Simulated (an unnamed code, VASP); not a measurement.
# Sm: VASP beside the unnamed code, part 2 of 2

Wanted: the spread between two codes on one cell, functional and k mesh.

VASP 6.6.1 and the unnamed code.

So far: The starting structure; VASP: single point, LDA.

This is not the structure that Sm takes at ambient pressure and room temperature (space group No. 166); it is a model or a phase of other conditions.

In doubt: warnings of the run leave room for a lower electronic state (step 3), so energies may not be the lowest and differences between runs may mislead; a part-filled 4f shell, where there is one, can sit in one of many states, so energies may not be the lowest and differences between runs may mislead; derivatives with an open 4f shell can jump between states, which bears on forces and vibrations.

### Step 3. The unnamed code: single point, LDA

Level of this step: the unnamed code beside VASP: Kohn-Sham DFT, plane waves, LDA (unnamed code).

The unnamed code runs on its default PAW (the set named soft_2) files.

The same cell, functional (in two slightly different forms), mesh and smearing now go to the unnamed code, which takes its cutoff from its data sets.

Input file input.yaml:

```yaml
crystal:
  lattice:
    - [3.644, 0.0, 0.0]
    - [-1.822, 3.1557965714, 0.0]
    - [0.0, 0.0, 5.876]
  atoms:
    - { symbol: Sm, position: [0.6666666667, 0.3333333333, 0.75], spin: 5.0 }
    - { symbol: Sm, position: [0.3333333333, 0.6666666667, 0.25], spin: -5.0 }
hamiltonian:
  xc: lda
  pseudopotentials: { kind: paw }
magnetization:
  spin_polarized: true
kpoints:
  mp_grid: { grid: [5, 5, 3] }
scf:
  occupations: { method: gaussian, width: 0.05 }
  n_extra_bands: 11
output:
  forces: true
  stress: true
  eigenvalues: true
  write_density: true
  write_potential: true
  elf: true
  volumetric_format: npy
```

Run with:

```console
$ dft run input.yaml --threads 2 --pin off --max-ram 4608MiB --backend cpu --events-out ev --progress --plain --runs-dir out
```

Numbers of over 12 decimals in the logs are rounded to 6 here.

Log:

```text
Warning: where an SCF of this run starts from atoms to list the orders of its open shells, Sm (site 0, from 0) starts with 5.22 μB on its 4f shell, in the place of the 5.00 μB that the deck gives it: an open f shell starts with all that it can hold by Hund's first rule. To start from spheres of the given moment, type scf.initial_density.shell_occupations: []
Warning: where an SCF of this run starts from atoms to list the orders of its open shells, Sm (site 1, from 0) starts with -5.22 μB on its 4f shell, in the place of the -5.00 μB that the deck gives it: an open f shell starts with all that it can hold by Hund's first rule. To start from spheres of the given moment, type scf.initial_density.shell_occupations: []
scf.n_extra_bands = 11 over 16 filled bands (N_el = 32.0): the run solves 27 bands
Engine: dft, aarch64-unknown-linux-gnu
Pseudopotentials: kind: paw
Pseudopotential: Sm, paw, valence charge 16, recommended cutoff 420 eV (normal), Sm.paw
Functional definition: SPW92
  exchange = slater_x
  correlation = pw_c
Crystal: 2 atoms, lattice volume = 67.572 Å³
Basis set: ecut = 420 eV, 1315 PW (Γ)
Bands: 27, of which v1, the nominal top of the filled ones, is band 16 counted from 1 (15 counted from 0)
Symmetry: 12 space group operations
Space group: P-6m2 (ITA 187), of the structure as read, at distance tolerance 4.1e-5 Å
Magnetic group: BNS 194.267 (UNI 1497), of the structure as read, at distance tolerance 4.1e-5 Å
k-points: 10 of 75 (time reversal used)
Non-local potential: Sm, projectors of the file, l = 0: 3, l = 1: 2, l = 2: 2, l = 3: 3
PAW form: soft (Blöchl's): semilocal exchange-correlation on the pseudo side does not see the compensation charge
PAW frozen core: Sm, regenerated for the run's functional, and the local potential with it (the file was generated under x = pbe(κ = 0.804, μ = 0.219515), c = pbe(β = 0.066725))
PAW one-centre angular grid: Sm, 590 points (default); XC on 64 Gauss nodes
Initial density: superposition of atomic densities (chi_scale 0.1, normalization cell)
Starting moments: Σ|m| = 10 μB on 2 of 2 sites
Starting magnetic order: antiferromagnet; an inversion exchanges its spin sublattices: spin-degenerate at every k-point
Initial wavefunctions: pseudopotential atomic-orbital guess
Functional: x = slater, c = lda
SCF iter   1: F=—  HF=-16100.471569 eV  |F-HF|=—  |Δ(HF+E_count)|=         —  Δρ=1.82e-2 (↑1.82e-2 ↓1.82e-2)  dr2=9.75e-2  dr2_m=1.67e-1  M=0.000 μB ∫|m|=11.217 μB  β_m=0.30  ethr=3.10e-3  ⟨swp⟩=5.0  Hψ=1944  notcnv=0
Mixer restart at iter 1: flushing history
preconditioner: auto → Resta (q_TF=auto, 2.409 Å⁻¹)  ε∞=6.2  [insulator: Δε(μ)=0.062 eV  Ē_g=10.515 eV  σ=0.050 eV  W_gap=0.59  n_scr=22 (ndim 8)  ℏωp=23.9 eV  f_vac=0.000  D(μ)=5.93/eV (n_scr^D=72)  ε∞_Penn≈6.2]
spin=Collinear: Resta preconditioning applied to the charge; magnetization (m = ρ↑ − ρ↓) channel mixes plain (no charge-response kernel on spin).
SCF iter   2: F=—  HF=-16099.336671 eV  |F-HF|=—  |Δ(HF+E_count)|=    1.13e0  Δρ=1.31e-2 (↑1.31e-2 ↓1.31e-2)  dr2=4.48e-2  dr2_m=8.79e-2  M=0.000 μB ∫|m|=11.301 μB  β_m=0.54  ethr=3.05e-4  ⟨swp⟩=3.9  Hψ=1255  notcnv=0  defer=78
SCF iter   3: F=—  HF=-16098.207983 eV  |F-HF|=—  |Δ(HF+E_count)|=    1.13e0  Δρ=8.53e-3 (↑8.53e-3 ↓8.53e-3)  dr2=5.89e-2  dr2_m=2.82e-2  M=-0.000 μB ∫|m|=11.573 μB  β_m=0.77  ethr=1.40e-4  ⟨swp⟩=4.3  Hψ=1240  notcnv=0  defer=78
SCF iter   4: F=—  HF=-16096.946312 eV  |F-HF|=—  |Δ(HF+E_count)|=    1.26e0  Δρ=4.19e-3 (↑4.19e-3 ↓4.18e-3)  dr2=3.44e-2  dr2_m=4.03e-3  M=0.000 μB ∫|m|=11.874 μB  β_m=0.88  ethr=1.40e-4  ⟨swp⟩=3.2  Hψ=1202  notcnv=0  defer=112
SCF iter   5: F=—  HF=-16096.491979 eV  |F-HF|=—  |Δ(HF+E_count)|=   4.54e-1  Δρ=1.50e-3 (↑1.47e-3 ↓1.50e-3)  dr2=3.43e-3  dr2_m=7.16e-4  M=-0.000 μB ∫|m|=12.047 μB  β_m=0.94  ethr=1.08e-4  ⟨swp⟩=3.7  Hψ=1110  notcnv=0  defer=110
SCF iter   6: F=—  HF=-16096.458024 eV  |F-HF|=—  |Δ(HF+E_count)|=         —  Δρ=4.70e-3 (↑4.70e-3 ↓4.70e-3)  dr2=3.55e-3  dr2_m=6.84e-3  M=0.000 μB ∫|m|=12.101 μB  β_m=0.94  ethr=1.07e-5  ⟨swp⟩=2.9  Hψ=1150  notcnv=0  defer=102
Mixer restart at iter 6: flushing history
iteration 6: the lowest order of the open f orbitals that was found in this iteration's bands is taken; no other order was found there
SCF iter   7: F=—  HF=-16096.469421 eV  |F-HF|=—  |Δ(HF+E_count)|=         —  Δρ=8.49e-3 (↑4.94e-3 ↓8.49e-3)  dr2=8.56e-2  dr2_m=1.49e-2  M=-0.124 μB ∫|m|=12.140 μB  β_m=0.94  ethr=1.07e-5  ⟨swp⟩=2.5  Hψ=755  notcnv=0  defer=102
Mixer restart at iter 7: flushing history
[...]
SCF iter   9: F=—  HF=-16096.571066 eV  |F-HF|=—  |Δ(HF+E_count)|=   1.08e-1  Δρ=1.35e-2 (↑8.36e-3 ↓1.35e-2)  dr2=2.85e-1  dr2_m=3.38e-2  M=-0.114 μB ∫|m|=12.143 μB  β_m=0.48  ethr=1.07e-5  ⟨swp⟩=4.6  Hψ=1816  notcnv=0  defer=106
SCF iter  10: F=—  HF=-16096.474978 eV  |F-HF|=—  |Δ(HF+E_count)|=   9.61e-2  Δρ=2.93e-3 (↑1.53e-3 ↓2.93e-3)  dr2=1.31e-2  dr2_m=1.39e-3  M=-0.070 μB ∫|m|=12.133 μB  β_m=0.83  ethr=1.07e-5  ⟨swp⟩=4.1  Hψ=1591  notcnv=0  defer=102
SCF iter  11: F=—  HF=-16096.468549 eV  |F-HF|=—  |Δ(HF+E_count)|=   6.43e-3  Δρ=1.43e-3 (↑6.11e-4 ↓1.43e-3)  dr2=1.42e-3  dr2_m=3.90e-4  M=-0.024 μB ∫|m|=12.119 μB  β_m=0.68  ethr=1.07e-5  ⟨swp⟩=2.6  Hψ=995  notcnv=0  defer=102
SCF iter  12: F=—  HF=-16096.469186 eV  |F-HF|=—  |Δ(HF+E_count)|=   6.37e-4  Δρ=3.56e-4 (↑2.24e-4 ↓3.56e-4)  dr2=1.61e-4  dr2_m=2.69e-5  M=-0.010 μB ∫|m|=12.120 μB  β_m=0.79  ethr=4.45e-6  ⟨swp⟩=2.4  Hψ=987  notcnv=0  defer=102
SCF iter  13: F=—  HF=-16096.469260 eV  |F-HF|=—  |Δ(HF+E_count)|=   7.39e-5  Δρ=1.15e-4 (↑1.07e-4 ↓1.15e-4)  dr2=2.13e-5  dr2_m=3.35e-6  M=-0.004 μB ∫|m|=12.119 μB  β_m=0.89  ethr=5.02e-7  ⟨swp⟩=2.0  Hψ=942  notcnv=0  defer=102
SCF iter  14: F=—  HF=-16096.469264 eV  |F-HF|=—  |Δ(HF+E_count)|=   3.77e-6  Δρ=5.06e-5 (↑5.06e-5 ↓2.80e-5)  dr2=2.47e-6  dr2_m=5.59e-7  M=-0.002 μB ∫|m|=12.119 μB  β_m=0.89  ethr=6.66e-8  ⟨swp⟩=2.0  Hψ=783  notcnv=0  defer=102
SCF iter  15: F=—  HF=-16096.469266 eV  |F-HF|=—  |Δ(HF+E_count)|=   2.60e-6  Δρ=1.77e-5 (↑1.77e-5 ↓1.23e-5)  dr2=3.40e-7  dr2_m=9.24e-8  M=-0.001 μB ∫|m|=12.119 μB  β_m=0.94  ethr=7.72e-9  ⟨swp⟩=2.0  Hψ=872  notcnv=0  defer=102
SCF iter  16: F=—  HF=-16096.469266 eV  |F-HF|=—  |Δ(HF+E_count)|=   1.41e-7  Δρ=5.73e-6 (↑4.71e-6 ↓5.73e-6)  dr2=5.95e-8  dr2_m=8.76e-9  M=0.000 μB ∫|m|=12.119 μB  β_m=0.97  ethr=1.06e-9  ⟨swp⟩=2.0  Hψ=882  notcnv=0  defer=102
SCF iter  17: F=—  HF=-16096.469266 eV  |F-HF|=—  |Δ(HF+E_count)|=   8.88e-8  Δρ=1.48e-6 (↑1.33e-6 ↓1.48e-6)  dr2=2.76e-9  dr2_m=7.18e-10  M=-0.000 μB ∫|m|=12.119 μB  β_m=0.99  ethr=1.86e-10  ⟨swp⟩=2.0  Hψ=869  notcnv=0  defer=102
SCF iter  18: F=-16096.469266 eV  HF=-16096.469266 eV  |F-HF|=8.35e-9  |Δ(HF+E_count)|=   6.14e-9  Δρ=3.37e-6 (↑3.37e-6 ↓1.03e-6)  dr2=8.19e-9  dr2_m=1.98e-9  M=0.000 μB ∫|m|=12.119 μB  ethr=8.64e-12  ⟨swp⟩=14.4  Hψ=4255  notcnv=0
SCF 1 converged in 18 iterations: F = -16096.469266 eV  dr2 = 8.19e-9
  greatest PAW one-centre occupation: 0.992 electrons in one spin orbital (limit 2), on the Sm atom at site 0 (counted from 0), in its partial waves of l = 0
SCF converged after 18 iterations
Magnetization: 0.0000 μB (16.0000 up, 16.0000 down)
Absolute magnetization: 12.1187 μB (∫|ρ↑−ρ↓|, with the PAW one-centre terms)
Spin contamination: 5.7762 ħ² per cell (⟨S²⟩ above its minimum at these occupations)
Per-site moments (μB) at R_I (Å): [(5.853035, 1.490609), (-5.853018, 1.490609)]
Free energy (F): -16096.469266 eV
Harris-Foulkes:  -16096.469266 eV  (|F-HF|=8.35e-9)
Internal energy: -16096.429302 eV  (E = F + TS)
E sigma→0 (E₀):  -16096.449284 eV
Entropy (-TS):   -0.039965 eV (-19.982 meV/atom)
Fermi energy:    11.362288 eV
--- Per-component energies (eV) ---
  E_band       = -18.260836
  E_kinetic    = 667.818596
  E_local      = -3080.386061  (includes V_loc(G=0)·N_el)
  E_nonlocal   = 819.453031
  E_hartree    = 1200.484120
  E_xc         = -347.415623
  E_vxc        = -381.623693  (∫ρ·V_xc dr)
  E_paw        = -12065.131061  (= ΣΔE_a)
  E_vpaw       = -444.485908  (= ΣTr[D̂ρ^β])
  E_aug_tail   = -0.000001  (compensation charges beyond the density's cutoff)
  E_ewald      = -3293.232514
  E_core_change = 1.980210  (= ΣΔE_core)
  E_smearing   = -0.039965  (= −TS)
  E_closure    = -0.000000  (closes the sum)
  Σ components = -16096.469266   (vs F -16096.469266, Δ=0.00e0)
--- Forces (eV/Å), atoms counted from 1 ---
  atom   1  Sm     0.00000000     0.00000000     0.00000000
  atom   2  Sm     0.00000000    -0.00000000     0.00000000
  max |Σ_I F_I| component: 1.16e-18 eV/Å
--- Stress (GPa, compression-positive) ---
       -2.430997       0.000000       0.000000
        0.000000      -2.430997       0.000000
        0.000000       0.000000       0.204684
  P = ⅓ Tr σ = -1.5524 GPa (-15.524 kbar)
--- Band table (eV; the first three rows and the last of 20) ---
  k-point 0 ↑: bands = [... 12 lower, 11.2469, 11.2469, 11.2804, 11.2804, 11.3664, 13.4230, 13.4230, 13.6251, ... 7 higher]
  k-point 1 ↑: bands = [... 12 lower, 11.2560, 11.2560, 11.2864, 11.2864, 11.3664, 12.7471, 13.3169, 13.3169, ... 7 higher]
  k-point 2 ↑: bands = [... 12 lower, 11.2403, 11.2439, 11.2827, 11.2907, 11.2908, 12.4646, 12.5090, 13.5219, ... 7 higher]
  k-point 9 ↓: bands = [... 12 lower, 11.1740, 11.2535, 11.3520, 11.3706, 11.4928, 11.7660, 12.1843, 12.7698, ... 7 higher]
```

Wall time 6.1 s (2 threads of Arm Neoverse V2, shared host); peak memory 0.34 GiB.

In the SCF lines HF is the Harris–Foulkes energy and dr2 the Hartree energy of the density residual, in eV; the loop may stop once dr2 is under the threshold and the program's other checks hold. Hψ counts applications of the Hamiltonian.

The run ends at a pressure of -1.55 GPa.

### Step 4. Side by side

Known differences besides the PAW data sets themselves: the two LDA forms differ slightly; the cutoff is 420 eV in the unnamed code and 410 eV in VASP; the unnamed code makes its cores anew for this functional, VASP keeps those of its PBE data sets; site moments are counted in spheres of each program's own size. Total energies have different zeros and are not compared.

Compared:

```csv
quantity,unnamed code,VASP,difference
pressure (GPa),-1.55,-2.20,+0.65
moment on Sm1 (μB),5.85,5.58,+0.28
moment on Sm2 (μB),-5.85,-5.58,-0.28
```

The unnamed code's pressure holds a Pulay correction of 0.06 GPa; VASP's holds none.

### Step 5. VASP: single point, LDA, DFT+U

With cell and atoms fixed, the geometry can't cause a difference; cores, projectors, grids and the points listed under the comparison can.

Input file INCAR:

```
SYSTEM = Sm
PREC = Accurate
ENCUT = 410
EDIFF = 1E-06
NELM = 150
ISMEAR = 0
SIGMA = 0.05
LREAL = .FALSE.
ALGO = Normal
GGA = CA
NBANDS = 23
ISPIN = 2
MAGMOM = 5 -5
LDAU = .TRUE.
LDAUTYPE = 2
LDAUL = 3
LDAUU = 2
LDAUJ = 0
LDAUPRINT = 1
LASPH = .TRUE.
LMAXMIX = 6
AMIX = 0.2
BMIX = 1E-04
AMIX_MAG = 0.8
BMIX_MAG = 1E-04
LORBIT = 11
LWAVE = .FALSE.
LCHARG = .FALSE.
KPAR = 2
NEDOS = 1200
```

Input file POSCAR:

```
Sm
1.0
    3.6440000000      0.0000000000      0.0000000000
   -1.8220000000      3.1557965714      0.0000000000
    0.0000000000      0.0000000000      5.8760000000
Sm
2
Direct
    0.6666666667      0.3333333333      0.7500000000
    0.3333333333      0.6666666667      0.2500000000
```

Input file KPOINTS:

```
Automatic mesh
0
Gamma
5 5 3
0 0 0
```

PAW data sets: Sm (PBE family, release 64).

Run with:

```console
$ mpirun -np 2 vasp_std
```

Log:

```text
[banner, memory and clock lines left out]
running    2 mpi-ranks, on    1 nodes
[...]
[... a notice as in an earlier step ...]

 LDA part: xc-table for (Slater(with rela. corr.)+CA(PZ))
 , standard interpolation
 POSCAR, INCAR and KPOINTS ok, starting setup
[...]
entering main loop
       N       E                     dE             d eps       ncg     rms          rms(c)
DAV:   1     0.251352799395E+03    0.25135E+03   -0.95481E+03  1160   0.434E+03
DAV:   2     0.382329084587E+02   -0.21312E+03   -0.20434E+03  1272   0.410E+02
DAV:   3    -0.359704257826E+01   -0.41830E+02   -0.40908E+02  1602   0.205E+02
DAV:   4    -0.954783111820E+01   -0.59508E+01   -0.57410E+01  1826   0.745E+01
[...]
DAV:  96    -0.173876476747E+02   -0.21719E-04   -0.14171E-06   910   0.964E-02    0.117E+00
DAV:  97    -0.173876499925E+02   -0.23178E-05   -0.66056E-07   602   0.381E-02    0.101E+00
DAV:  98    -0.173876505097E+02   -0.51721E-06   -0.10560E-06   618   0.335E-02
   1 F= -.17387651E+02 E0= -.17383761E+02  d E =-.777911E-02  mag=    -0.0000
```

Parts of OUTCAR (step 5):

```text
  Total       -0.6632692     -0.6632692      0.7349451      0.0000000     -0.0000000      0.0000000
  in kB      -15.7264705    -15.7264705     17.4259438      0.0000000     -0.0000000      0.0000000
  external PRESSURE =      -4.6756658 kB  Pullay stress =       0.0000000 kB

 POSITION                                       TOTAL-FORCE (eV/Angst)
 -----------------------------------------------------------------------------------
      1.82200      1.05193      4.40700         0.000000     -0.000000      0.000000
     -0.00000      2.10386      1.46900        -0.000000      0.000000      0.000000
 -----------------------------------------------------------------------------------
    total drift:                               -0.000000      0.000000     -0.000000

  FREE ENERGIE OF THE ION-ELECTRON SYSTEM (eV)
  ---------------------------------------------------
  free  energy   TOTEN  =       -17.3876505097 eV

  energy  without entropy=      -17.3798714044  energy(sigma->0) =      -17.38376096

 magnetization (x)
# of ion       s       p       d       f       tot
--------------------------------------------------
    1        0.001  -0.057   0.142   5.487   5.573
    2       -0.001   0.057  -0.142  -5.487  -5.573
--------------------------------------------------
tot          0.000   0.000   0.000   0.000   0.000

[... 2 parts as in an earlier step ...]

[... 1 further part left out ...]
[key lines of the parts left out:]
E-fermi :   2.8313
```

DFT+U on an f shell has many metastable occupations, and no search among them was made.

### Step 6. The unnamed code: single point, LDA, DFT+U

The same cell, functional (in two slightly different forms), mesh and smearing now go to the unnamed code, which takes its cutoff from its data sets.

input.yaml: that of step 3 with these lines changed.

```diff
@@ -11,2 +11,3 @@
   pseudopotentials: { kind: paw }
+  hubbard: { sites: [{ species: Sm, l: f, u_eff: 2.0 }] }
 magnetization:
@@ -22,5 +23 @@
   eigenvalues: true
-  write_density: true
-  write_potential: true
-  elf: true
-  volumetric_format: npy
```

Run with:

```console
$ dft run input.yaml --threads 2 --pin off --max-ram 4608MiB --backend cpu --events-out ev --progress --plain --runs-dir out
```

Log:

```text
Sm: projections on atomic orbitals take those of the free atom [Kr 4d10] 4f6 5s2 5p6 5d0 6s2, of charge +0.00 (hamiltonian.pseudopotentials.projection_atoms); the dataset's partial waves leave at most 1.0e-3 of an orbital's norm unspanned inside its sphere
[...]
Crystal: 2 atoms, lattice volume = 67.572 Å³
Basis set: ecut = 420 eV, 1315 PW (Γ)
[...]
k-point 1 ↑: bands = [... 12 lower, 10.8022, 10.8452, 10.9190, 11.0629, 12.7412, 12.8701, 13.3860, 13.3993, ... 7 higher]
  k-point 2 ↑: bands = [... 12 lower, 10.7348, 10.9208, 11.0048, 11.0648, 12.5087, 12.5854, 12.7516, 13.7442, ... 7 higher]
  k-point 17 ↓: bands = [... 12 lower, 10.8611, 10.8792, 10.9329, 11.1351, 11.9459, 12.1591, 12.5455, 13.1351, ... 7 higher]
Occupation matrices written to <dir>
[key lines of the parts left out:]
SCF converged after 61 iterations (50 of them in the search for the orbital order of the open f shells)
Magnetization: 0.0000 μB (16.0000 up, 16.0000 down)
Free energy (F): -16095.672456 eV
Fermi energy:    11.325192 eV
P = ⅓ Tr σ = 1.0932 GPa (10.932 kbar)
```

It took 64 s on 2 threads; peak memory 0.37 GiB.

The run ends at a pressure of 1.09 GPa, with forces up to 0.013 eV/Å.

### Step 7. Differences

What differs besides the data sets and the points named for the pairs above, as far as they apply: U acts on the PAW sphere in VASP and on atomic orbitals in the unnamed code, so only states and trends compare. Total energies have different zeros and are not compared.

The two programs side by side:

```csv
quantity,unnamed code,VASP,difference
pressure (GPa),1.09,-0.47,+1.56
moment on Sm1 (μB),5.94,5.57,+0.37
moment on Sm2 (μB),-5.94,-5.57,-0.37
```

At this near-relaxed geometry the largest component of a force difference is 13 meV/Å. The unnamed code's pressure holds a Pulay correction of 0.08 GPa; VASP's holds none.

### Step 8. What came out

| Item | Value |
| --- | --- |
| difference in moment on Sm1 (single point, LDA) | 0.28 μB |
| difference in pressure (single point, LDA) | 0.65 GPa |
| difference in moment on Sm1 (single point, LDA, DFT+U) | 0.37 μB |

**Reading.** The difference in pressure is 0.65 GPa (single point, LDA), within the 1 GPa picked in this series as the mark of a large difference. How closely two codes agree says nothing of how well the functional describes the real material.

[Lines on the potential files, build, host, timing and source positions are cut from VASP's logs without a mark.]

[Logs are printed without paths, hosts, clocks, repeated set-up lines and the standing remarks that a program may print on its own settings, such as how far it seeks lower states.]

[Hosts, paths, dates, database ids (printed as entryN), source tags and the programs' standing remarks are cut or masked in the printed files.]
